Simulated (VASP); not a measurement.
# CeMn2Ge2 (I4/mmm) in VASP: single point with LDA

Aim: the single point of CeMn2Ge2 with LDA.

Program: VASP 6.6.1. These are calculated values, not measurements. Logs are shortened: lines on timing, memory, paths and dates and some standing lists are left out, and cuts for length are marked.

### 1 The cell of the first run

Symmetry: I4/mmm, No. 139, tetragonal system. The conventional cell has a = 3.954 Å, b = 3.954 Å, c = 10.360 Å, α = 90.00°, β = 90.00°, γ = 90.00°. Ce (site symmetry 4/mmm) has 10 Ge at 3.07 to 3.91 Å and 8 Mn at 3.26 Å and 4 Ce at 3.95 Å within 4.0 Å. Mn (site symmetry -4m2) has 4 Ge at 2.38 Å and 4 Mn at 2.80 Å within 3.1 Å. Within 3.1 Å of Ge (site symmetry 4mm) lie 4 Mn at 2.38 Å and 1 Ge at 2.54 Å and 4 Ce at 3.07 Å.

### 2 Single point, LDA, collinear spin, ferrimagnetic start

INCAR reads:

```
SYSTEM = CeMn2Ge2
  PREC = Accurate
  ENCUT = 520
  EDIFF = 1E-6
  ISMEAR = 0
  SIGMA = 0.1
  LREAL = .False.
  LASPH = .True.
  NELM = 150
  ALGO = Fast
  ISIF = 2
  LWAVE = .False.
  LCHARG = .False.
  ISPIN = 2
  MAGMOM = 1 4 -4 0 0
  LORBIT = 11
  LMAXMIX = 6
  NBANDS = 45
  KPAR = 4
```

KPOINTS reads:

```
Automatic mesh
0
Gamma
  10 10 10
  0 0 0
```

POSCAR reads:

```
CeMn2Ge2
1.0
   -1.9769685623      1.9769685623      5.1801968084
    1.9769685623     -1.9769685623      5.1801968084
    1.9769685623      1.9769685623     -5.1801968084
Ce Mn Ge
1 2 2
Direct
    0.0000000000      0.0000000000      0.0000000000
    0.7500000000      0.2500000000      0.5000000000
    0.2500000000      0.7500000000      0.5000000000
    0.6227083089      0.6227083089      0.0000000000
    0.3772916911      0.3772916911      0.0000000000
```

Potentials or basis: VASP PAW LDA potentials, release 64 (Ce, Mn_pv, Ge_d).

The run is started by

```console
$ cat potpaw_LDA.64/Ce/POTCAR potpaw_LDA.64/Mn_pv/POTCAR potpaw_LDA.64/Ge_d/POTCAR > POTCAR
$ mpirun -np 4 vasp_std > vasp.out
```

OUTCAR:

```text
SYSTEM = CeMn2Ge2
   PREC = Accurate
   ENCUT = 520
   EDIFF = 1E-6
   ISMEAR = 0
   LREAL = .False.
   LASPH = .True.
   NELM = 150
   ISIF = 2
   ISPIN = 2
   LORBIT = 11

 ion  position               nearest neighbor table
   1  0.000  0.000  0.000-
   2  0.750  0.250  0.500-   4 2.38   5 2.38   5 2.38   4 2.38   3 2.80   3 2.80   3 2.80   3 2.80

   3  0.250  0.750  0.500-   4 2.38   5 2.38   5 2.38   4 2.38   2 2.80   2 2.80   2 2.80   2 2.80

   4  0.623  0.623  0.000-   2 2.38   3 2.38   3 2.38   2 2.38   5 2.54
   5  0.377  0.377  0.000-   2 2.38   3 2.38   3 2.38   2 2.38   4 2.54

  LATTYP: Found a body centered tetragonal cell.
 ALAT       =     3.9539371246
 C/A-ratio  =     2.6202727282

  Lattice vectors:

 A1 = (  -1.9769685623,   1.9769685623,   5.1801968084)
 A2 = (   1.9769685623,  -1.9769685623,   5.1801968084)
 A3 = (   1.9769685623,   1.9769685623,  -5.1801968084)

Analysis of symmetry for initial positions (statically):
=====================================================================
 Subroutine PRICEL returns:
 Original cell was already a primitive cell.

 Routine SETGRP: Setting up the symmetry group for a
 body centered tetragonal supercell.

 Subroutine GETGRP returns: Found 16 space group operations
 (whereof 16 operations were pure point group operations)
 out of a pool of 16 trial point group operations.

The static configuration has the point symmetry D_4h.

Analysis of symmetry for dynamics (positions and initial velocities):
=====================================================================
 Subroutine PRICEL returns:
 Original cell was already a primitive cell.

 Routine SETGRP: Setting up the symmetry group for a
 body centered tetragonal supercell.

 Subroutine GETGRP returns: Found 16 space group operations
 (whereof 16 operations were pure point group operations)
 out of a pool of 16 trial point group operations.

The dynamic configuration has the point symmetry D_4h.

Analysis of structural, dynamic, and magnetic symmetry:
=====================================================================
 Subroutine PRICEL returns:
 Original cell was already a primitive cell.

 Routine SETGRP: Setting up the symmetry group for a
 body centered tetragonal supercell.

 Subroutine GETGRP returns: Found  8 space group operations
 (whereof  8 operations were pure point group operations)
 out of a pool of 16 trial point group operations.

The overall configuration has the point symmetry D_2d.

 Subroutine INISYM returns: Found  8 space group operations
 (whereof  8 operations are pure point group operations),
 and found     1 'primitive' translations

----------------------------------------------------------------------------------------

                                     Primitive cell

  volume of cell :      80.9852

  direct lattice vectors                    reciprocal lattice vectors
    -1.976968562  1.976968562  5.180196808     0.000000000  0.252912469  0.096521429
     1.976968562 -1.976968562  5.180196808     0.252912469  0.000000000  0.096521429
     1.976968562  1.976968562 -5.180196808     0.252912469  0.252912469  0.000000000

  length of vectors
     5.886531098  5.886531098  5.886531098     0.270704827  0.270704827  0.357672244

  position of ions in fractional coordinates (direct lattice)
     0.000000000  0.000000000  0.000000000
     0.750000000  0.250000000  0.500000000
     0.250000000  0.750000000  0.500000000
     0.622708309  0.622708309  0.000000000
     0.377291691  0.377291691  0.000000000

  ion indices of the primitive-cell ions
   primitive index   ion index
                 1           1
                 2           2
                 3           3
                 4           4
                 5           5

----------------------------------------------------------------------------------------

 KPOINTS: Automatic mesh

Automatic generation of k-mesh.
 Grid dimensions read from file:
 generate k-points for:   10   10   10

 Generating k-lattice:

  Cartesian coordinates                     Fractional coordinates (reciprocal lattice)
     0.000000000  0.025291247  0.009652143     0.100000000  0.000000000 -0.000000000
     0.025291247  0.000000000  0.009652143     0.000000000  0.100000000 -0.000000000
     0.025291247  0.025291247  0.000000000     0.000000000  0.000000000  0.100000000

  Length of vectors
     0.027070483  0.027070483  0.035767224

  Shift w.r.t. Gamma in fractional coordinates (k-lattice)
     0.000000000  0.000000000  0.000000000

 Subroutine IBZKPT returns following result:
 ===========================================

 Found    102 irreducible k-points:

 Following reciprocal coordinates:
            Coordinates               Weight
  0.000000  0.000000  0.000000      1.000000
  0.100000  0.000000 -0.000000      8.000000
  0.200000  0.000000 -0.000000      8.000000
  0.300000  0.000000 -0.000000      8.000000
  0.400000  0.000000  0.000000      8.000000
  0.500000  0.000000  0.000000      4.000000
[... 16 lines left out ...]
  0.300000  0.300000 -0.000000      8.000000
  0.400000  0.300000  0.000000     16.000000
 [... further k-points ...]
   k-points           NKPTS =    102   k-points in BZ     NKDIM =    102   number of bands    NBANDS=     45
   number of dos      NEDOS =    301   number of ions     NIONS =      5
   total plane-waves  NPLWV = 110592
   dimension x,y,z NGX =    48 NGY =   48 NGZ =   48
   dimension x,y,z NGXF=    96 NGYF=   96 NGZF=   96
   ions per type =               1   2   2
   NGX,Y,Z   is equivalent  to a cutoff of  13.56, 13.56, 13.56 a.u.
   NGXF,Y,Z  is equivalent  to a cutoff of  27.11, 27.11, 27.11 a.u.
 SYSTEM =  CeMn2Ge2
   PREC   = accura    normal or accurate (medium, high low for compatibility)
   ISTART =      0    job   : 0-new  1-cont  2-samecut
   ICHARG =      2    charge: 1-file 2-atom 10-const
   ISPIN  =      2    spin polarized calculation?
   LNONCOLLINEAR =      F non collinear calculations
   LSORBIT =      F    spin-orbit coupling
   LASPH  =      T    aspherical Exc in radial PAW
   ENCUT  =  520.0 eV  38.22 Ry    6.18 a.u.  10.95 10.95 10.95*2*pi/ulx,y,z
   NELM   =    150;   NELMIN=  2; NELMDL= -5     # of ELM steps
   EDIFF  = 0.1E-05   stopping-criterion for ELM
   LREAL  =      F    real-space projection
   EDIFFG = 0.1E-04   stopping-criterion for IOM
   NSW    =      0    number of steps for IOM
   IBRION =     -1    ionic relax: 0-MD 1-quasi-New 2-CG
   NFREE  =      0    steps in history (QN), initial steepest desc. (CG)
   ISIF   =      2    stress and relaxation
   ISYM   =      2    0-nonsym 1-usesym 2-fastsym
   POTIM  = 0.5000    time-step for ionic-motion
   TEBEG  =    0.0;   TEEND  =   0.0 temperature during run
   PSTRESS=    0.0 pullay stress
   NELECT =      66.0000    total number of electrons
   NUPDOWN=      -1.0000    fix difference up-down
   EMIN   =  10.00;   EMAX   =-10.00  energy-range for DOS
   EFERMI =   0.00;   METHOD = LEGACY
   ISMEAR =     0;   SIGMA  =   0.10  broadening in eV -4-tet -1-fermi 0-gaus
   EFERMI_NEDOS =   21; number of points for ismear=-14 and -15
   IALGO  =     68    algorithm
   IMIX   =      4    mixing-type and parameters
     AMIX     =   0.40;   BMIX     =  1.00
     AMIX_MAG =   1.60;   BMIX_MAG =  1.00
  volume/ion in A,a.u.               =      16.20       109.30
  Fermi-wavevector in a.u.,A,eV,Ry     =   1.529165  2.889702 31.815104  2.338344
  Thomas-Fermi vector in A             =   2.636823
   LORBIT       =     11    0 simple, 1 ext, 2 COOP (PROOUT), +10 PAW based schemes
   GGA     = CA    functional components
   LHFCALC =     F    Hartree Fock is set to
   AEXX    =    0.0000 exact exchange contribution
   IVDW    =     0    specifies the selected vdW correction
   LEPSILON=     F    determine dielectric tensor
   LRPA    =     F    only Hartree local field effects (RPA)
 spin polarized calculation
 RMM-DIIS sequential band-by-band and
 Gauss-broadening in eV      SIGMA  =   0.10
  energy-cutoff  :      520.00
  volume of cell :       80.99
 maximum number of plane-waves:      2228
 NGX is ok and might be reduce to    48
   NGX = 21   NGY = 21   NGZ = 21

 number of electron      65.9999984 magnetization       0.1333187

 number of electron      65.9999988 magnetization      -3.5799480

 Free energy of the ion-electron system (eV)
  ---------------------------------------------------
  ext. energy  EPLUGINS =         0.00000000
  ---------------------------------------------------
  free energy    TOTEN  =       -39.42888772 eV

  energy without entropy =      -39.40214858  energy(sigma->0) =      -39.41551815

 E-fermi :   8.6491     XC(G=0): -12.5496

 val. band max:        8.6486766271   @ k =   0.0000   0.0000   0.0000
 cond. band min:       8.6495764576   @ k =  -0.2000   0.2000   0.1000
 fundamental gap:      0.0008998305
 Fermi energy:         8.6490824110

 spin component 1

 k-point     1 :       0.0000    0.0000    0.0000
  band No.  band energies     occupation
      1     -37.8978      1.00000
      2     -37.8978      1.00000
      3     -37.7762      1.00000
      4     -37.7745      1.00000
      5     -37.7745      1.00000
      6     -37.7470      1.00000
[... 37 lines left out ...]
     44      12.3868      0.00000
     45      15.3147      0.00000

 k-point     2 :       0.1000    0.0000   -0.0000
  band No.  band energies     occupation
      1     -37.8951      1.00000
      2     -37.8948      1.00000
      3     -37.7778      1.00000
      4     -37.7776      1.00000
      5     -37.7755      1.00000
      6     -37.7477      1.00000
[... 1048 lines left out ...]
 k-point    24 :       0.4000    0.3000    0.0000
  band No.  band energies     occupation
      1     -37.9079      1.00000
      2     -37.8856      1.00000
      3     -37.7908      1.00000
      4     -37.7683      1.00000
      5     -37.7637      1.00000
      6     -37.7583      1.00000
[... 37 lines left out ...]
     44      10.9042      0.00000
     45      11.5602      0.00000

 [... further k-points ...]

 spin component 2

 k-point     1 :       0.0000    0.0000    0.0000
  band No.  band energies     occupation
      1     -39.5628      1.00000
      2     -39.5628      1.00000
      3     -39.4490      1.00000
      4     -39.4490      1.00000
      5     -39.4016      1.00000
      6     -39.3750      1.00000
[... 37 lines left out ...]
     44      11.9882      0.00000
     45      14.7093      0.00000

 k-point     2 :       0.1000    0.0000   -0.0000
  band No.  band energies     occupation
      1     -39.5603      1.00000
      2     -39.5601      1.00000
      3     -39.4520      1.00000
      4     -39.4518      1.00000
      5     -39.4010      1.00000
      6     -39.3756      1.00000
[... 1048 lines left out ...]
 k-point    24 :       0.4000    0.3000    0.0000
  band No.  band energies     occupation
      1     -39.5719      1.00000
      2     -39.5513      1.00000
      3     -39.4640      1.00000
      4     -39.4432      1.00000
      5     -39.3903      1.00000
      6     -39.3854      1.00000
[... 37 lines left out ...]
     44      10.0421      0.00000
     45      11.0172      0.00000

 [... further k-points ...]

------------------------ aborting loop because EDIFF is reached ----------------------------------------

  FORCE on cell =-STRESS in cart. coord.  units (eV):
  Direction    XX          YY          ZZ          XY          YZ          ZX
  --------------------------------------------------------------------------------------
  -------------------------------------------------------------------------------------
  Total       -1.1878349     -1.1878349      0.2199259      0.0000000     -0.0000000      0.0000000
  in kB      -23.4996233    -23.4996233      4.3509205      0.0000000     -0.0000000      0.0000000
  external PRESSURE =     -14.2161087 kB  Pullay stress =       0.0000000 kB

 VOLUME and BASIS-vectors are now :
 -----------------------------------------------------------------------------
  energy-cutoff  :      520.00
  volume of cell :       80.99
      direct lattice vectors                 reciprocal lattice vectors
    -1.976968562  1.976968562  5.180196808     0.000000000  0.252912469  0.096521429
     1.976968562 -1.976968562  5.180196808     0.252912469  0.000000000  0.096521429
     1.976968562  1.976968562 -5.180196808     0.252912469  0.252912469  0.000000000

 POSITION                                       TOTAL-FORCE (eV/Angst)
 -----------------------------------------------------------------------------------
      0.00000      0.00000      0.00000         0.000000     -0.000000     -0.000000
     -0.00000      1.97697      2.59010         0.000000     -0.000000     -0.000000
      1.97697     -0.00000      2.59010         0.000000     -0.000000      0.000000
      0.00000      0.00000      6.45150        -0.000000      0.000000      0.187301
      0.00000      0.00000      3.90889        -0.000000      0.000000     -0.187301
 -----------------------------------------------------------------------------------
    total drift:                               -0.000000      0.000000      0.000000

  FREE ENERGIE OF THE ION-ELECTRON SYSTEM (eV)
  ---------------------------------------------------
  free  energy   TOTEN  =       -39.4288877224 eV

  energy  without entropy=      -39.4021485765  energy(sigma->0) =      -39.41551815

 total charge

# of ion       s       p       d       f       tot
--------------------------------------------------
    1        2.036   5.714   0.940   0.989   9.679
    2        0.331   6.322   5.192   0.000  11.845
    3        0.331   6.322   5.192   0.000  11.845
    4        1.141   1.428  10.080   0.000  12.649
    5        1.141   1.428  10.080   0.000  12.649
--------------------------------------------------
tot          4.979  21.213  31.484   0.989  58.666

 magnetization (x)

# of ion       s       p       d       f       tot
--------------------------------------------------
    1        0.003  -0.001   0.016  -0.169  -0.151
    2       -0.008  -0.017  -1.688   0.000  -1.712
    3       -0.008  -0.017  -1.688   0.000  -1.712
    4        0.009   0.060  -0.014   0.000   0.054
    5        0.009   0.060  -0.014   0.000   0.054
--------------------------------------------------
tot          0.005   0.085  -3.388  -0.169  -3.467
```

It took 46 min on 4 MPI ranks of Intel Xeon Platinum 8375C at 2.90GHz (Ice Lake), shared host; peak memory 0.75 GiB.

Results:

```
Free energy                                           : -39.4289 eV
Pressure                                              : -1.4 GPa
Largest force                                         : 0.187 eV/Å
Net moment                                            : -3.58 μB per cell
Site moments                                          : Ce -0.15; Mn -1.71; Ge +0.05 μB
Valence electrons inside the program's atomic spheres : Ce 9.68; Mn 11.85; Ge 12.65
```

Forces on the atoms (eV/Å):
```
Ce   0.000  0.000  0.000
Mn   0.000  0.000  0.000
Mn   0.000  0.000  0.000
Ge   0.000  0.000  0.187
Ge   0.000  0.000 -0.187
```

Caveat: the magnetic or orbital state may not be the lowest; spin-orbit coupling is left out, which moves the levels of the heavy elements; semilocal functionals describe open f shells poorly, which spoils levels, moments and volumes.
